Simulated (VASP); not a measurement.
# ZrAg2 (I4/mmm) in VASP: further runs, part 3 of 3

VASP 6.6.1. The steps go on from the part before.

**6. Single point, PBEsol (biaxial strain in the a-b plane: -3.0 %, then relaxed in part)**

The input, INCAR:

```
SYSTEM = ZrAg2
ALGO     = Fast           ! electronic algorithm
EDIFF    = 1E-7           ! SCF threshold, eV
ENCUT    = 520            ! plane-wave cutoff, eV
GGA      = PS             ! functional
ISIF     = 2              ! what is computed and relaxed
ISMEAR   = 0              ! smearing method
LASPH    = .TRUE.         ! aspherical terms in the spheres
LCHARG   = .TRUE.         ! write CHGCAR
LELF     = .TRUE.         ! ELF
LREAL    = .FALSE.        ! projectors in reciprocal space
LVHAR    = .TRUE.       
LWAVE    = .FALSE.        ! write WAVECAR
NBANDS   = 43             ! bands
NELM     = 100            ! most SCF steps
PREC     = Accurate       ! precision mode
SIGMA    = 0.1            ! smearing width, eV
```

The input, KPOINTS:

```
k-points
0
G
  10 10 4
  0 0 0
```

The input, POSCAR:

```
ZrAg2
1.0
    3.4063597002      0.0000000000      0.0000000000
    0.0000000000      3.4063597002      0.0000000000
    0.0000000000      0.0000000000      9.2488572731
Zr Ag
2 4
Direct
    0.0000000000      0.0000000000      0.0000000000
    0.5000000000      0.5000000000      0.5000000000
    0.5000000000      0.5000000000      0.1743859874
    0.0000000000      0.0000000000      0.3256140126
    0.0000000000      0.0000000000      0.6743859874
    0.5000000000      0.5000000000      0.8256140126
```

Potentials or basis: VASP PAW PBE potentials, release 64 (Zr_sv, Ag).

Run with:

```bash
$ cat potpaw_PBE.64/Zr_sv/POTCAR potpaw_PBE.64/Ag/POTCAR > POTCAR
$ mpirun -np 1 vasp_std > vasp.out
```

OUTCAR:

```text
SYSTEM = ZrAg2
   EDIFF = 1E-7
   ENCUT = 520
   GGA = PS
   ISIF = 2
   ISMEAR = 0
   LASPH = .TRUE.
   LREAL = .FALSE.
   NELM = 100
   PREC = Accurate

 ion  position               nearest neighbor table
   1  0.000  0.000  0.000-   3 2.90   6 2.90   3 2.90   6 2.90   3 2.90   6 2.90   3 2.90   6 2.90
                             5 3.01   4 3.01
   2  0.500  0.500  0.500-   4 2.90   5 2.90   4 2.90   5 2.90   4 2.90   5 2.90   4 2.90   5 2.90
                             3 3.01   6 3.01
   3  0.500  0.500  0.174-   4 2.79   4 2.79   4 2.79   4 2.79   1 2.90   1 2.90   1 2.90   1 2.90
                             2 3.01   6 3.23
   4  0.000  0.000  0.326-   3 2.79   3 2.79   3 2.79   3 2.79   2 2.90   2 2.90   2 2.90   2 2.90
                             1 3.01   5 3.23
   5  0.000  0.000  0.674-   6 2.79   6 2.79   6 2.79   6 2.79   2 2.90   2 2.90   2 2.90   2 2.90
                             1 3.01   4 3.23
   6  0.500  0.500  0.826-   5 2.79   5 2.79   5 2.79   5 2.79   1 2.90   1 2.90   1 2.90   1 2.90
                             2 3.01   3 3.23

  LATTYP: Found a simple tetragonal cell.
 ALAT       =     3.4063597002
 C/A-ratio  =     2.7151734071

  Lattice vectors:

 A1 = (   3.4063597002,   0.0000000000,   0.0000000000)
 A2 = (   0.0000000000,   3.4063597002,   0.0000000000)
 A3 = (   0.0000000000,   0.0000000000,   9.2488572731)

Analysis of symmetry for initial positions (statically):
=====================================================================
 Subroutine PRICEL returns following result:

  LATTYP: Found a body centered tetragonal cell.
 ALAT       =     3.4063597002
 C/A-ratio  =     2.7151734071

  Lattice vectors:

 A1 = (  -1.7031798501,   1.7031798501,   4.6244286366)
 A2 = (   1.7031798501,  -1.7031798501,   4.6244286366)
 A3 = (   1.7031798501,   1.7031798501,  -4.6244286366)

   2 primitive cells build up your supercell.

 Routine SETGRP: Setting up the symmetry group for a
 simple tetragonal supercell.

 Subroutine GETGRP returns: Found 16 space group operations
 (whereof 16 operations were pure point group operations)
 out of a pool of 16 trial point group operations.

The static configuration has the point symmetry D_4h.

Analysis of symmetry for dynamics (positions and initial velocities):
=====================================================================
 Subroutine PRICEL returns following result:

  LATTYP: Found a body centered tetragonal cell.
 ALAT       =     3.4063597002
 C/A-ratio  =     2.7151734071

  Lattice vectors:

 A1 = (  -1.7031798501,   1.7031798501,   4.6244286366)
 A2 = (   1.7031798501,  -1.7031798501,   4.6244286366)
 A3 = (   1.7031798501,   1.7031798501,  -4.6244286366)

   2 primitive cells build up your supercell.

 Routine SETGRP: Setting up the symmetry group for a
 simple tetragonal supercell.

 Subroutine GETGRP returns: Found 16 space group operations
 (whereof 16 operations were pure point group operations)
 out of a pool of 16 trial point group operations.

The dynamic configuration has the point symmetry D_4h.

[... 51 lines left out ...]
 ===========================================

 Found     63 irreducible k-points:

 Following reciprocal coordinates:
            Coordinates               Weight
  0.000000  0.000000  0.000000      1.000000
  0.100000  0.000000  0.000000      4.000000
  0.200000  0.000000  0.000000      4.000000
  0.300000  0.000000  0.000000      4.000000
  0.400000  0.000000  0.000000      4.000000
  0.500000  0.000000  0.000000      2.000000
[... 16 lines left out ...]
  0.100000  0.000000  0.250000      8.000000
  0.200000  0.000000  0.250000      8.000000
 [... further k-points ...]
   k-points           NKPTS =     63   k-points in BZ     NKDIM =     63   number of bands    NBANDS=     43
   number of dos      NEDOS =    301   number of ions     NIONS =      6
   total plane-waves  NPLWV =  54880
   dimension x,y,z NGX =    28 NGY =   28 NGZ =   70
   dimension x,y,z NGXF=    56 NGYF=   56 NGZF=  140
   ions per type =               2   4
   NGX,Y,Z   is equivalent  to a cutoff of  13.67, 13.67, 12.58 a.u.
   NGXF,Y,Z  is equivalent  to a cutoff of  27.33, 27.33, 25.16 a.u.
 SYSTEM =  ZrAg2
   PREC   = accura    normal or accurate (medium, high low for compatibility)
   ISTART =      0    job   : 0-new  1-cont  2-samecut
   ICHARG =      2    charge: 1-file 2-atom 10-const
   ISPIN  =      1    spin polarized calculation?
   LNONCOLLINEAR =      F non collinear calculations
   LSORBIT =      F    spin-orbit coupling
   LASPH  =      T    aspherical Exc in radial PAW
   ENCUT  =  520.0 eV  38.22 Ry    6.18 a.u.   6.33  6.33 17.20*2*pi/ulx,y,z
   NELM   =    100;   NELMIN=  2; NELMDL= -5     # of ELM steps
   EDIFF  = 0.1E-06   stopping-criterion for ELM
   LREAL  =      F    real-space projection
   EDIFFG = 0.1E-05   stopping-criterion for IOM
   NSW    =      0    number of steps for IOM
   IBRION =     -1    ionic relax: 0-MD 1-quasi-New 2-CG
   NFREE  =      0    steps in history (QN), initial steepest desc. (CG)
   ISIF   =      2    stress and relaxation
   ISYM   =      2    0-nonsym 1-usesym 2-fastsym
   POTIM  = 0.5000    time-step for ionic-motion
   TEBEG  =    0.0;   TEEND  =   0.0 temperature during run
   PSTRESS=    0.0 pullay stress
   NELECT =      68.0000    total number of electrons
   NUPDOWN=      -1.0000    fix difference up-down
   EMIN   =  10.00;   EMAX   =-10.00  energy-range for DOS
   EFERMI =   0.00;   METHOD = LEGACY
   ISMEAR =     0;   SIGMA  =   0.10  broadening in eV -4-tet -1-fermi 0-gaus
   EFERMI_NEDOS =   21; number of points for ismear=-14 and -15
   IALGO  =     68    algorithm
   IMIX   =      4    mixing-type and parameters
     AMIX     =   0.40;   BMIX     =  1.00
     AMIX_MAG =   1.60;   BMIX_MAG =  1.00
  volume/ion in A,a.u.               =      17.89       120.70
  Fermi-wavevector in a.u.,A,eV,Ry     =   1.406117  2.657176 26.900961  1.977165
  Thomas-Fermi vector in A             =   2.528510
   LORBIT       =      0    0 simple, 1 ext, 2 COOP (PROOUT), +10 PAW based schemes
   GGA     = PS    functional components
   LHFCALC =     F    Hartree Fock is set to
   AEXX    =    0.0000 exact exchange contribution
   IVDW    =     0    specifies the selected vdW correction
   LEPSILON=     F    determine dielectric tensor
   LRPA    =     F    only Hartree local field effects (RPA)
 non-spin polarized calculation
 RMM-DIIS sequential band-by-band and
 Gauss-broadening in eV      SIGMA  =   0.10
  energy-cutoff  :      520.00
  volume of cell :      107.32
 maximum number of plane-waves:      2916
 NGX is ok and might be reduce to    28
   NGX = 13   NGY = 13   NGZ = 35

 number of electron      67.9999997 magnetization

 Free energy of the ion-electron system (eV)
  ---------------------------------------------------
  ext. energy  EPLUGINS =         0.00000000
  ---------------------------------------------------
  free energy    TOTEN  =       -31.88372806 eV

  energy without entropy =      -31.86810062  energy(sigma->0) =      -31.87591434

 E-fermi :   9.8047     XC(G=0): -12.3138

 val. band max:        9.7755281010   @ k =   0.4000   0.0000   0.2500
 cond. band min:       9.8105719436   @ k =   0.5000   0.0000   0.0000
 fundamental gap:      0.0350438426
 Fermi energy:         9.8046777750

 k-point     1 :       0.0000    0.0000    0.0000
  band No.  band energies     occupation
      1     -39.4467      2.00000
      2     -39.4461      2.00000
      3     -17.6579      2.00000
      4     -17.6461      2.00000
      5     -17.3097      2.00000
      6     -17.3097      2.00000
[... 1093 lines left out ...]
     42      12.4229      0.00000
     43      14.1422      0.00000

 [... further k-points ...]

------------------------ aborting loop because EDIFF is reached ----------------------------------------

  FORCE on cell =-STRESS in cart. coord.  units (eV):
  Direction    XX          YY          ZZ          XY          YZ          ZX
  --------------------------------------------------------------------------------------
  -------------------------------------------------------------------------------------
  Total        2.9418089      2.9418089     -0.0310869      0.0000000     -0.0000000      0.0000000
  in kB       43.9193552     43.9193552     -0.4641079      0.0000000     -0.0000000      0.0000000
  external PRESSURE =      29.1248675 kB  Pullay stress =       0.0000000 kB

 VOLUME and BASIS-vectors are now :
 -----------------------------------------------------------------------------
  energy-cutoff  :      520.00
  volume of cell :      107.32
      direct lattice vectors                 reciprocal lattice vectors
     3.406359700  0.000000000  0.000000000     0.293568527  0.000000000  0.000000000
     0.000000000  3.406359700  0.000000000     0.000000000  0.293568527  0.000000000
     0.000000000  0.000000000  9.248857273     0.000000000  0.000000000  0.108121465

 POSITION                                       TOTAL-FORCE (eV/Angst)
 -----------------------------------------------------------------------------------
      0.00000      0.00000      0.00000         0.000000     -0.000000      0.000000
      1.70318      1.70318      4.62443         0.000000     -0.000000      0.000000
      1.70318      1.70318      1.61287        -0.000000      0.000000      0.010128
      0.00000      0.00000      3.01156         0.000000     -0.000000     -0.010128
      0.00000      0.00000      6.23730        -0.000000     -0.000000      0.010128
      1.70318      1.70318      7.63599         0.000000      0.000000     -0.010128
 -----------------------------------------------------------------------------------
    total drift:                                0.000000      0.000000      0.000000

  FREE ENERGIE OF THE ION-ELECTRON SYSTEM (eV)
  ---------------------------------------------------
  free  energy   TOTEN  =       -31.8837280570 eV

  energy  without entropy=      -31.8681006220  energy(sigma->0) =      -31.87591434
```

Wall time 6.8 min (1 thread of AMD EPYC 9R45 (Zen 5), shared host); peak memory 0.35 GiB.

What came out:

```yaml
Free_energy: -31.8837 eV
Pressure: 2.9 GPa
Largest_force: 0.010 eV/Å
Band_gap_on_the_k_mesh: zero (bands 34 and 35 overlap by 0.26 eV)
```

Forces on the atoms (eV/Å):
```
Zr   0.000  0.000  0.000
Zr   0.000  0.000  0.000
Ag   0.000  0.000  0.010
Ag   0.000  0.000 -0.010
Ag   0.000  0.000  0.010
Ag   0.000  0.000 -0.010
```

Levels at points of the mesh, in eV from the Fermi level:
```tsv
k point	band 31	band 32	band 33	band 34	band 35	band 36	band 37	band 38
(0.00, 0.00, 0.00)	-3.93	-1.80	-0.44	-0.37	0.98	0.98	1.58	1.84
(0.50, 0.00, 0.00)	-2.41	-2.41	-0.82	-0.82	0.01	0.01	0.75	0.75
(0.50, 0.50, 0.00)	-2.20	-2.20	-0.41	-0.41	0.97	0.97	1.30	1.30
(0.00, 0.00, 0.50)	-2.80	-2.80	-0.40	-0.40	1.49	1.49	1.49	1.49
(0.50, 0.00, 0.50)	-2.22	-2.22	-0.56	-0.56	0.29	0.29	0.32	0.32
(0.50, 0.50, 0.50)	-1.56	-1.56	-1.56	-1.56	1.18	1.18	2.65	2.65
```

Caveat: the cell differs from its parent crystal (biaxial strain in the a-b plane: -3.0 %, then relaxed in part); the PAW data sets were made with another functional, which shifts forces and pressure a little.

**7. Overview**

| cell | further INCAR settings | gap on the mesh (eV) | pressure (GPa) | largest force (eV/Å) |
| --- | --- | --- | --- | --- |
| a = 3.617, b = 3.617, c = 8.680 Å, 6 atoms, atomic positions A | ALGO = Fast; EDIFF = 1e-06; NBANDS = 43 | none | -3.6 | - |
| a = 3.617, b = 3.617, c = 8.740 Å, 6 atoms, atomic positions B | ALGO = Fast; EDIFF = 1e-06; NBANDS = 43 | none | -4.5 | 0.04 |
| a = 3.406, b = 3.406, c = 9.061 Å, 6 atoms, atomic positions C | ALGO = Fast; EDIFF = 1e-07; NBANDS = 43 | none | 5.9 | 0.03 |
| a = 3.441, b = 3.441, c = 9.007 Å, 6 atoms, atomic positions D | ALGO = Fast; EDIFF = 1e-07; NBANDS = 43 | none | 3.7 | 0.04 |
| a = 3.406, b = 3.406, c = 9.249 Å, 6 atoms, atomic positions E | ALGO = Fast; EDIFF = 1e-07; NBANDS = 43 | none | 2.9 | 0.01 |

Alike in all rows: task single point; level PBEsol; potentials or basis VASP PAW PBE potentials, release 64 (Zr_sv, Ag); no spin polarisation; k mesh 10 × 10 × 4; cutoff (eV) 520; smearing gaussian 0.1 eV.

Caveats: the PAW data sets were made with another functional, which shifts forces and pressure a little; the cell stands under pressure (at least some runs); the stress differs along the axes, from -5 to -0 GPa (at least some runs); the cell stands under tension (at least some runs).

Absolute energies hang on the potentials; compare differences alone.

The gap in the log of VASP goes by the Fermi energy; the results here count the filled bands.